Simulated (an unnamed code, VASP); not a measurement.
## RbCl in two plane-wave programs

Wanted: the spread between two codes on one cell, functional and k mesh. The cell is taken from a series of runs on this material, whose earlier steps may have relaxed, scaled, displaced or heated it; both programs get it as it stands.

Program: the unnamed code. Level of theory: plane waves, with VASP 6.6.1 beside it; PBEsol, spin-orbit coupling. Results are calculated unless marked as measured.

### Step 1. The structure

It takes space group Fm-3m (No. 225, cubic). The conventional cell has a = 6.548 Å, b = 6.548 Å, c = 6.548 Å, α = 90.00°, β = 90.00°, γ = 90.00°. Rb has 6 Cl at 3.27 Å nearest. Cl has 6 Rb at 3.27 Å nearest. Farther neighbours and most contacts between anions are not listed.

### Step 2. The unnamed code: single point, PBEsol, spin-orbit coupling

The unnamed code runs on its PAW fully relativistic soft_1 files.

A single point takes one fixed geometry, so differences don't come from the geometry; what else differs is listed under the comparison.

input.yaml reads:

```yaml
crystal:
  lattice:
    - [0.0, 3.274, 3.274]
    - [3.274, 0.0, 3.274]
    - [3.274, 3.274, 0.0]
  atoms:
    - { symbol: Rb, position: [0.0, 0.0, 0.0] }
    - { symbol: Cl, position: [0.5, 0.5, 0.5] }
kpoints:
  mp_grid: { grid: [6, 6, 6] }
  band_path:
    path:
      - [[0.0, 0.0, 0.0], [0.5, 0.0, 0.5], [0.5, 0.25, 0.75], [0.375, 0.375, 0.75], [0.0, 0.0, 0.0], [0.5, 0.5, 0.5], [0.625, 0.25, 0.625], [0.5, 0.25, 0.75], [0.5, 0.5, 0.5], [0.375, 0.375, 0.75]]
      - [[0.625, 0.25, 0.625], [0.5, 0.0, 0.5]]
    npoints: 6
scf:
  occupations: { method: fixed }
  n_extra_bands: 12
hamiltonian:
  xc: pbesol
  pseudopotentials: { kind: paw_fr, paw: { folder: soft_1 }, xc_functional: pbe }
magnetization:
  noncollinear: true
  spin_orbit: true
output:
  optics:
    e_range: [0, 14]
    de: 0.025
    sigma: 0.1
    nscf_kmesh: { grid: [10, 10, 10] }
    kdotp_interpolation: "on"
    bands: { spectra_wanted_up_to: 14 }
  write_bands: true
```

The run is started by

```bash
$ dft run input.yaml --threads 4 --pin off --max-ram 8192MiB --backend cpu --events-out ev --progress --plain --runs-dir out
```

Numbers of over 12 decimals in the logs are rounded to 6 here.

The log of the run:

```text
scf.n_extra_bands = 12 over 16 filled bands (N_el = 16.0): the run solves 28 bands
Engine: dft, x86_64-unknown-linux-gnu
Pseudopotentials: kind: paw_fr
Pseudopotential: Rb, paw, valence charge 9, recommended cutoff 420 eV (normal), soft_1/Rb.paw
Pseudopotential: Cl, paw, valence charge 7, recommended cutoff 420 eV (normal), soft_1/Cl.paw
Functional definition: PBEsol
  exchange = pbesol_x
  correlation = pbesol_c
non-collinear run that drives no moment, with spin-orbit: no starting moment large enough to seed its density (crystal.atoms[].spin), no starting occupations that ask for one, no magnetisation constraint and no magnetic field, so the semilocal B_xc is pinned to zero
Crystal: 2 atoms, lattice volume = 70.189 Å³
Basis set: ecut = 420 eV, 1363 PW (Γ)
Bands: 28, of which v1, the nominal top of the filled ones, is band 16 counted from 1 (15 counted from 0)
Symmetry: 48 space group operations + 48 with time reversal
Magnetic group: BNS 225.117 (UNI 1619), of the structure as read, at distance tolerance 4.1e-5 Å
k-points: 16 of 216
Projection manifold: j_resolved (fully-relativistic pseudo-atomic orbitals)
Non-local potential: Rb, projectors of the file, resolved by j, l = 0: 3, l = 1: 4, l = 2: 4
Non-local potential: Cl, projectors of the file, resolved by j, l = 0: 2, l = 1: 4, l = 2: 2
PAW form: soft (Blöchl's): semilocal exchange-correlation on the pseudo side does not see the compensation charge
PAW frozen core: Rb, regenerated for the run's functional, and the local potential with it (the file was generated under x = pbe(κ = 0.804, μ = 0.219515), c = pbe(β = 0.066725))
PAW frozen core: Cl, regenerated for the run's functional, and the local potential with it (the file was generated under x = pbe(κ = 0.804, μ = 0.219515), c = pbe(β = 0.066725))
PAW one-centre angular grid: Rb, 110 points (default); XC on 64 Gauss nodes
PAW one-centre angular grid: Cl, 110 points (default); XC on 64 Gauss nodes
Initial density: superposition of atomic densities (chi_scale 0.1, normalization cell, long waves kept (reshape's long-wave potential 0.00 eV rms))
Initial wavefunctions: pseudopotential atomic-orbital guess
Functional: x = pbesol(κ = 0.804, μ = 0.123457), c = pbesol(β = 0.046)
SCF iter   1: F=—  HF=-4282.952244 eV  |F-HF|=—  |Δ(HF+E_count)|=         —  Δρ=3.98e-2  dr2=2.01e0  dr2_m=0.00e0 (ungated)  ethr=3.10e-3  |M|=0.00e0 ∫|m|=0.00e0 μB  |m|>n=0.0e0 m-floor=0.0e0 τ_xc=0.0e0  β_m=0.30  ⟨swp⟩=5.9  Hψ=945  notcnv=0  defer=120
preconditioner: auto → none  [insulator: Δε(μ)=3.443 eV  Ē_g=14.230 eV  n_scr=14 (ndim 8)  ℏωp=16.6 eV  f_vac=0.000  ε∞_Penn≈2.4]
SCF iter   2: F=—  HF=-4282.282329 eV  |F-HF|=—  |Δ(HF+E_count)|=   6.70e-1  Δρ=1.35e-2  dr2=2.52e-1  dr2_m=0.00e0 (ungated)  ethr=3.10e-3  |M|=0.00e0 ∫|m|=0.00e0 μB  |m|>n=0.0e0 m-floor=0.0e0 τ_xc=0.0e0  β_m=0.37  ⟨swp⟩=3.4  Hψ=477  notcnv=0  defer=118
SCF iter   3: F=—  HF=-4282.200283 eV  |F-HF|=—  |Δ(HF+E_count)|=   8.20e-2  Δρ=4.60e-3  dr2=2.44e-2  dr2_m=0.00e0 (ungated)  ethr=1.58e-3  |M|=0.00e0 ∫|m|=0.00e0 μB  |m|>n=0.0e0 m-floor=0.0e0 τ_xc=0.0e0  β_m=0.51  ⟨swp⟩=2.9  Hψ=317  notcnv=0  defer=124
SCF iter   4: F=—  HF=-4282.207917 eV  |F-HF|=—  |Δ(HF+E_count)|=   7.63e-3  Δρ=1.71e-3  dr2=2.12e-3  dr2_m=0.00e0 (ungated)  ethr=1.52e-4  |M|=0.00e0 ∫|m|=0.00e0 μB  |m|>n=0.0e0 m-floor=0.0e0 τ_xc=0.0e0  β_m=0.66  ⟨swp⟩=3.0  Hψ=318  notcnv=0  defer=126
SCF iter   5: F=—  HF=-4282.210035 eV  |F-HF|=—  |Δ(HF+E_count)|=   2.12e-3  Δρ=1.76e-4  dr2=1.60e-5  dr2_m=0.00e0 (ungated)  ethr=1.32e-5  |M|=0.00e0 ∫|m|=0.00e0 μB  |m|>n=0.0e0 m-floor=0.0e0 τ_xc=0.0e0  β_m=0.83  ⟨swp⟩=3.8  Hψ=463  notcnv=0  defer=126
SCF iter   6: F=—  HF=-4282.210057 eV  |F-HF|=—  |Δ(HF+E_count)|=   2.21e-5  Δρ=1.51e-5  dr2=1.48e-7  dr2_m=0.00e0 (ungated)  ethr=1.00e-7  |M|=0.00e0 ∫|m|=0.00e0 μB  |m|>n=0.0e0 m-floor=0.0e0 τ_xc=0.0e0  β_m=0.84  ⟨swp⟩=2.0  Hψ=319  notcnv=0  defer=126
SCF iter   7: F=—  HF=-4282.210056 eV  |F-HF|=—  |Δ(HF+E_count)|=   3.10e-7  Δρ=1.94e-6  dr2=1.79e-9  dr2_m=0.00e0 (ungated)  ethr=9.23e-10  |M|=0.00e0 ∫|m|=0.00e0 μB  |m|>n=0.0e0 m-floor=0.0e0 τ_xc=0.0e0  β_m=0.90  ⟨swp⟩=2.0  Hψ=302  notcnv=0  defer=124
SCF iter   8: F=—  HF=-4282.210056 eV  |F-HF|=—  |Δ(HF+E_count)|=   3.35e-9  Δρ=1.76e-7  dr2=1.46e-11  dr2_m=0.00e0 (ungated)  ethr=1.12e-11  |M|=0.00e0 ∫|m|=0.00e0 μB  |m|>n=0.0e0 m-floor=0.0e0 τ_xc=0.0e0  β_m=0.92  ⟨swp⟩=2.0  Hψ=288  notcnv=0  defer=124
SCF iter   9: F=-4282.210056 eV  HF=-4282.210056 eV  |F-HF|=0.00e0  |Δ(HF+E_count)|=  1.18e-11  Δρ=1.53e-8  dr2=8.13e-14  dr2_m=0.00e0 (ungated)  ethr=1.00e-12  |M|=0.00e0 ∫|m|=0.00e0 μB  |m|>n=0.0e0 m-floor=0.0e0 τ_xc=0.0e0  ⟨swp⟩=13.0  Hψ=1509  notcnv=0
SCF 1 converged in 9 iterations: F = -4282.210056 eV  dr2 = 8.13e-14
  greatest PAW one-centre occupation: 0.973 electrons in one spin orbital (limit 2), on the Rb atom at site 0 (counted from 0), in its partial waves of l = 0
NSCF: frozen V_eff on 62 k-points
NSCF: frozen V_eff on 47 k-points
output.optics: what the bands over the 53 summed would add to eps1, eps2 and the energy-loss function is held between a lower and an upper bound (6 Lanczos steps). eps1, eps2 and their loss function (loss_summed_bands) are given on every row as the summed bands alone make them. Along an axis, on a row where the two bounds hold the loss function to about 1 % of the greater of itself and 0.5 % of |1/eps|, its cell (loss_completed) is given, with the completed eps1 and eps2 that it is formed of (a cell that is left empty reads nan in the table and null in the record). The two bounds hold it so along every axis on all 561 rows up to 14.000 eV. [rest of the remark cut]
SCF converged after 9 iterations
Magnetization: |M| = 0.0000 μB,  M = (+0.0000, +0.0000, +0.0000) μB
Absolute magnetization: 0.0000 μB (∫|m|)
  site 0: m = (+0.0000, +0.0000, +0.0000) μB, |m| = 0.0000 μB  (R = 1.35 Å)
  site 1: m = (+0.0000, +0.0000, +0.0000) μB, |m| = 0.0000 μB  (R = 1.35 Å)
Free energy (F): -4282.210056 eV
Harris-Foulkes:  -4282.210056 eV  (|F-HF|=0.00e0)
Internal energy: -4282.210056 eV  (E = F + TS)
E sigma→0 (E₀):  -4282.210056 eV
Fermi energy:    1.085963 eV
--- Per-component energies (eV) ---
  E_band       = -104.841566
  E_kinetic    = 334.567977
  E_local      = -801.566130  (includes V_loc(G=0)·N_el)
  E_nonlocal   = 220.711485
  E_hartree    = 215.932727
  E_xc         = -229.957157
  E_vxc        = -245.646680  (∫ρ·V_xc dr)
  E_paw        = -3215.762904  (= ΣΔE_a)
  E_vpaw       = -44.773758  (= ΣTr[D̂ρ^β])
  E_aug_tail   = 0.000092  (compensation charges beyond the density's cutoff)
  E_ewald      = -806.338818
  E_core_change = 0.202673  (= ΣΔE_core)
  E_smearing   = -0.000000  (= −TS)
  E_closure    = 0.000000  (closes the sum)
  Σ components = -4282.210056   (vs F -4282.210056, Δ=0.00e0)
--- Band table (eV; the first three rows and the last of 16) ---
  k-point 0: bands = [... 12 lower, 1.0860, 1.0860, 1.0860, 1.0860, 5.9324, 5.9324, 8.9400, 8.9400, ... 8 higher]
  k-point 1: bands = [... 12 lower, 0.9240, 0.9240, 0.9881, 0.9881, 6.5705, 6.5705, 8.7622, 8.7622, ... 8 higher]
  k-point 2: bands = [... 12 lower, 0.7331, 0.7331, 0.8041, 0.8041, 7.9215, 7.9215, 8.7623, 8.7623, ... 8 higher]
  k-point 15: bands = [... 12 lower, 0.7575, 0.7575, 0.8692, 0.8692, 7.8260, 7.8260, 9.5137, 9.5137, ... 8 higher]
```

Run time: 32 s. Hardware: 4 threads of Intel Xeon Platinum 8259CL at 2.50GHz (Skylake/Cascade Lake), shared host; peak memory 1.3 GiB.

### Step 3. VASP: single point, PBEsol, spin-orbit coupling

The same cell, functional and mesh now go to VASP, with its own data sets.

Lines of VASP's logs that name or quote its potential files are left out.

INCAR reads:

```
SYSTEM = RbCl
PREC = Accurate
ENCUT = 400
EDIFF = 1E-06
NELM = 200
ISMEAR = 0
SIGMA = 0.01
LREAL = .FALSE.
ALGO = Normal
GGA = PS
LNONCOLLINEAR = .TRUE.
MAGMOM = 0 0 0 0 0 0
NBANDS = 28
GGA_COMPAT = .FALSE.
LASPH = .TRUE.
LSORBIT = .TRUE.
LORBIT = 11
LWAVE = .FALSE.
LCHARG = .FALSE.
ISIF = 2
EFERMI = MIDGAP
```

POSCAR reads:

```
RbCl
1.0
    0.0000000000      3.2740000000      3.2740000000
    3.2740000000      0.0000000000      3.2740000000
    3.2740000000      3.2740000000      0.0000000000
Rb Cl
1 1
Direct
    0.0000000000      0.0000000000      0.0000000000
    0.5000000000      0.5000000000      0.5000000000
```

KPOINTS reads:

```
Automatic mesh
0
Gamma
6 6 6
0 0 0
```

Potentials, in the order of the species: Rb_sv and Cl (PBE family, release 64).

The run is started by

```bash
$ mpirun -np 1 vasp_ncl
```

The log of the run:

```text
[banner, memory and clock lines left out]
running    1 mpi-ranks, on    1 nodes
 distrk:  each k-point on    1 cores,    1 groups
 distr:  one band on    1 cores,    1 groups

 POSCAR found type information on POSCAR RbCl
 POSCAR found :  2 types and       2 ions
|                                                                             |
|               ----> ADVICE to this user running VASP <----                  |
|                                                                             |
|     You enforced a specific xc type in the INCAR file but a different       |
|     [... a line on the potential file left out ...]
|     I HOPE YOU KNOW WHAT YOU ARE DOING!                                     |
|                                                                             |

 LDA part: xc-table for (Slater+PW92), standard interpolation
 POSCAR, INCAR and KPOINTS ok, starting setup
 FFT: planning ... GRIDC
 FFT: planning ... GRID_SOFT
 FFT: planning ... GRID
 WAVECAR not read
 entering main loop
       N       E                     dE             d eps       ncg     rms          rms(c)
DAV:   1     0.863925481526E+02    0.86393E+02   -0.59334E+03   896   0.811E+02
DAV:   2    -0.218863569594E+00   -0.86611E+02   -0.81039E+02  1240   0.180E+02
DAV:   3    -0.707757826906E+01   -0.68587E+01   -0.68193E+01  1320   0.496E+01
DAV:   4    -0.722643244810E+01   -0.14885E+00   -0.14870E+00  1280   0.692E+00
DAV:   5    -0.722876109314E+01   -0.23286E-02   -0.23285E-02  1196   0.761E-01    0.343E+00
DAV:   6    -0.692717973258E+01    0.30158E+00   -0.44258E-01  1044   0.349E+00    0.255E+00
DAV:   7    -0.690891060949E+01    0.18269E-01   -0.11852E-01  1132   0.187E+00    0.160E+00
DAV:   8    -0.691637762939E+01   -0.74670E-02   -0.13345E-02  1240   0.566E-01    0.882E-01
DAV:   9    -0.692183433723E+01   -0.54567E-02   -0.42105E-03   968   0.467E-01    0.141E-01
DAV:  10    -0.692265863997E+01   -0.82430E-03   -0.78273E-04  1124   0.154E-01    0.718E-02
DAV:  11    -0.692303553834E+01   -0.37690E-03   -0.32582E-04   944   0.114E-01    0.153E-02
DAV:  12    -0.692304487433E+01   -0.93360E-05   -0.82407E-06  1248   0.171E-02    0.685E-03
DAV:  13    -0.692305194965E+01   -0.70753E-05   -0.64007E-06   952   0.151E-02    0.376E-03
DAV:  14    -0.692305297124E+01   -0.10216E-05   -0.13788E-06   856   0.700E-03    0.153E-03
DAV:  15    -0.692305299876E+01   -0.27521E-07   -0.75807E-08   800   0.197E-03
   1 F= -.69230530E+01 E0= -.69230530E+01  d E =0.000000E+00  mag=    -0.0000     0.0000    -0.0000
```

From OUTCAR (step 3):

```text
ion  position               nearest neighbor table
   1  0.000  0.000  0.000-   2 3.27   2 3.27   2 3.27   2 3.27   2 3.27   2 3.27
   2  0.500  0.500  0.500-   1 3.27   1 3.27   1 3.27   1 3.27   1 3.27   1 3.27

  LATTYP: Found a face centered cubic cell.
 ALAT       =     6.5480000000

 Subroutine GETGRP returns: Found 48 space group operations
 (whereof 48 operations were pure point group operations)

The static configuration has the point symmetry O_h .

 Found     16 irreducible k-points:

   k-points           NKPTS =     16   k-points in BZ     NKDIM =     16   number of bands    NBANDS=     28

   dimension x,y,z NGX =    30 NGY =   30 NGZ =   30
   dimension x,y,z NGXF=    60 NGYF=   60 NGZF=   60

   ENCUT  =  400.0 eV  29.40 Ry    5.42 a.u.   7.55  7.55  7.55*2*pi/ulx,y,z

   NELECT =      16.0000    total number of electrons

 k-points in reciprocal lattice and weights: Automatic mesh
   0.00000000  0.00000000  0.00000000       0.005
   0.16666667  0.00000000  0.00000000       0.037
   0.33333333  0.00000000  0.00000000       0.037
   0.50000000  0.00000000  0.00000000       0.019
   0.16666667  0.16666667  0.00000000       0.028
   0.33333333  0.16666667  0.00000000       0.111
   0.50000000  0.16666667  0.00000000       0.111
  -0.33333333  0.16666667  0.00000000       0.111
  -0.16666667  0.16666667  0.00000000       0.056
[...]
-0.33333333  0.33333333  0.16666667       0.111
  -0.33333333  0.50000000  0.16666667       0.056

 average (electrostatic) potential at core
       1 -37.8579       2 -94.4498

 E-fermi :   0.5721

 k-point     1 :       0.0000    0.0000    0.0000
  band No.  band energies     occupation
    ...
     12      -1.9832      1.00000
     13      -1.8484      1.00000
     14      -1.8484      1.00000
     15      -1.8484      1.00000
     16      -1.8484      1.00000
     17       2.9927      0.00000
     18       2.9927      0.00000
     19       6.0136      0.00000
     20       6.0136      0.00000
     21       6.0136      0.00000
    ...

 k-point     2 :       0.1667    0.0000    0.0000
  band No.  band energies     occupation
    ...
     12      -2.1887      1.00000
     13      -2.0107      1.00000
     14      -2.0107      1.00000
     15      -1.9471      1.00000
     16      -1.9471      1.00000
     17       3.6313      0.00000
     18       3.6313      0.00000
     19       5.8354      0.00000
     20       5.8354      0.00000
     21       6.3670      0.00000
    ...

 k-point     3 :       0.3333    0.0000    0.0000
  band No.  band energies     occupation
    ...
     12      -2.6214      1.00000
     13      -2.2027      1.00000
     14      -2.2027      1.00000
     15      -2.1324      1.00000
     16      -2.1324      1.00000
     17       4.9848      0.00000
     18       4.9848      0.00000
     19       5.8327      0.00000
     20       5.8327      0.00000
     21       7.3432      0.00000
    ...

  Total       -0.0060778     -0.0060778     -0.0060778      0.0000000      0.0000000      0.0000000
  in kB       -0.1387368     -0.1387368     -0.1387368      0.0000000      0.0000000      0.0000000
  external PRESSURE =      -0.1387368 kB  Pullay stress =       0.0000000 kB

  energy-cutoff  :      400.00
  volume of cell :       70.19
      direct lattice vectors                 reciprocal lattice vectors
     0.000000000  3.274000000  3.274000000    -0.152718387  0.152718387  0.152718387
     3.274000000  0.000000000  3.274000000     0.152718387 -0.152718387  0.152718387
     3.274000000  3.274000000  0.000000000     0.152718387  0.152718387 -0.152718387

 POSITION                                       TOTAL-FORCE (eV/Angst)
 -----------------------------------------------------------------------------------
      0.00000      0.00000      0.00000         0.000000     -0.000000     -0.000000
      3.27400      3.27400      3.27400        -0.000000      0.000000      0.000000
 -----------------------------------------------------------------------------------
    total drift:                                0.000000      0.000000      0.000000

  FREE ENERGIE OF THE ION-ELECTRON SYSTEM (eV)
  ---------------------------------------------------
  free  energy   TOTEN  =        -6.9230529988 eV

  energy  without entropy=       -6.9230529988  energy(sigma->0) =       -6.92305300

 Spin-Orbit-Coupling matrix elements
 Ion:    1  E_soc:     -0.0520075
 Ion:    2  E_soc:     -0.0030283

 total charge
# of ion       s       p       d       tot
------------------------------------------
    1        1.938   5.356   0.024   7.318
    2        1.579   3.534   0.000   5.113
--------------------------------------------------
tot          3.517   8.890   0.024  12.431

 magnetization (x)
# of ion       s       p       d       tot
------------------------------------------
    1        0.000  -0.000   0.000  -0.000
    2        0.000  -0.000   0.000  -0.000
--------------------------------------------------
tot          0.000  -0.000   0.000  -0.000

 magnetization (y)
# of ion       s       p       d       tot
------------------------------------------
    1        0.000  -0.000  -0.000  -0.000
    2        0.000  -0.000   0.000  -0.000
--------------------------------------------------
tot          0.000  -0.000  -0.000  -0.000

 magnetization (z)
# of ion       s       p       d       tot
------------------------------------------
    1        0.000   0.000   0.000   0.000
    2       -0.000  -0.000   0.000  -0.000
--------------------------------------------------
tot          0.000  -0.000   0.000  -0.000

[... 3 further parts left out ...]
```

The run ends at a pressure of -0.01 GPa.

### Step 4. Side by side

Known differences besides the potentials themselves: spin-orbit coupling enters by fully relativistic files in the unnamed code and inside the spheres in VASP; fixed occupations in the unnamed code, narrow Gaussian smearing in VASP; the cutoff is 420 eV in the unnamed code and 400 eV in VASP; the unnamed code makes its cores anew for this functional, VASP keeps those of its PBE data sets. Total energies have different zeros and are not compared.

The two programs side by side:

```csv
quantity,unnamed code,VASP,difference
gap on the k mesh (eV),4.846,4.841,+0.005
```

A gap on the mesh is an upper bound, since the band edges may lie between its points.

### Step 5. Outcome

```
difference in gap on the k mesh (single point, PBEsol, spin-orbit coupling) : 0.0054 eV
```

The difference in gap on the k mesh is 0.0054 eV (single point, PBEsol, spin-orbit coupling), within the 0.08 eV picked in this series as the mark of a large difference. How closely two codes agree says nothing of how well the functional describes the real material.

[Lines on the potential files, build, host, timing and source positions are cut from VASP's logs without a mark.]

[Logs are printed without paths, hosts, clocks, repeated set-up lines and the standing remarks that a program may print on its own settings, such as how far it seeks lower states.]

[Hosts, paths, dates, database ids (printed as entryN), source tags and the programs' standing remarks are cut or masked in the printed files.]

[VASP runs that did not converge can be left out without a line of their own.]
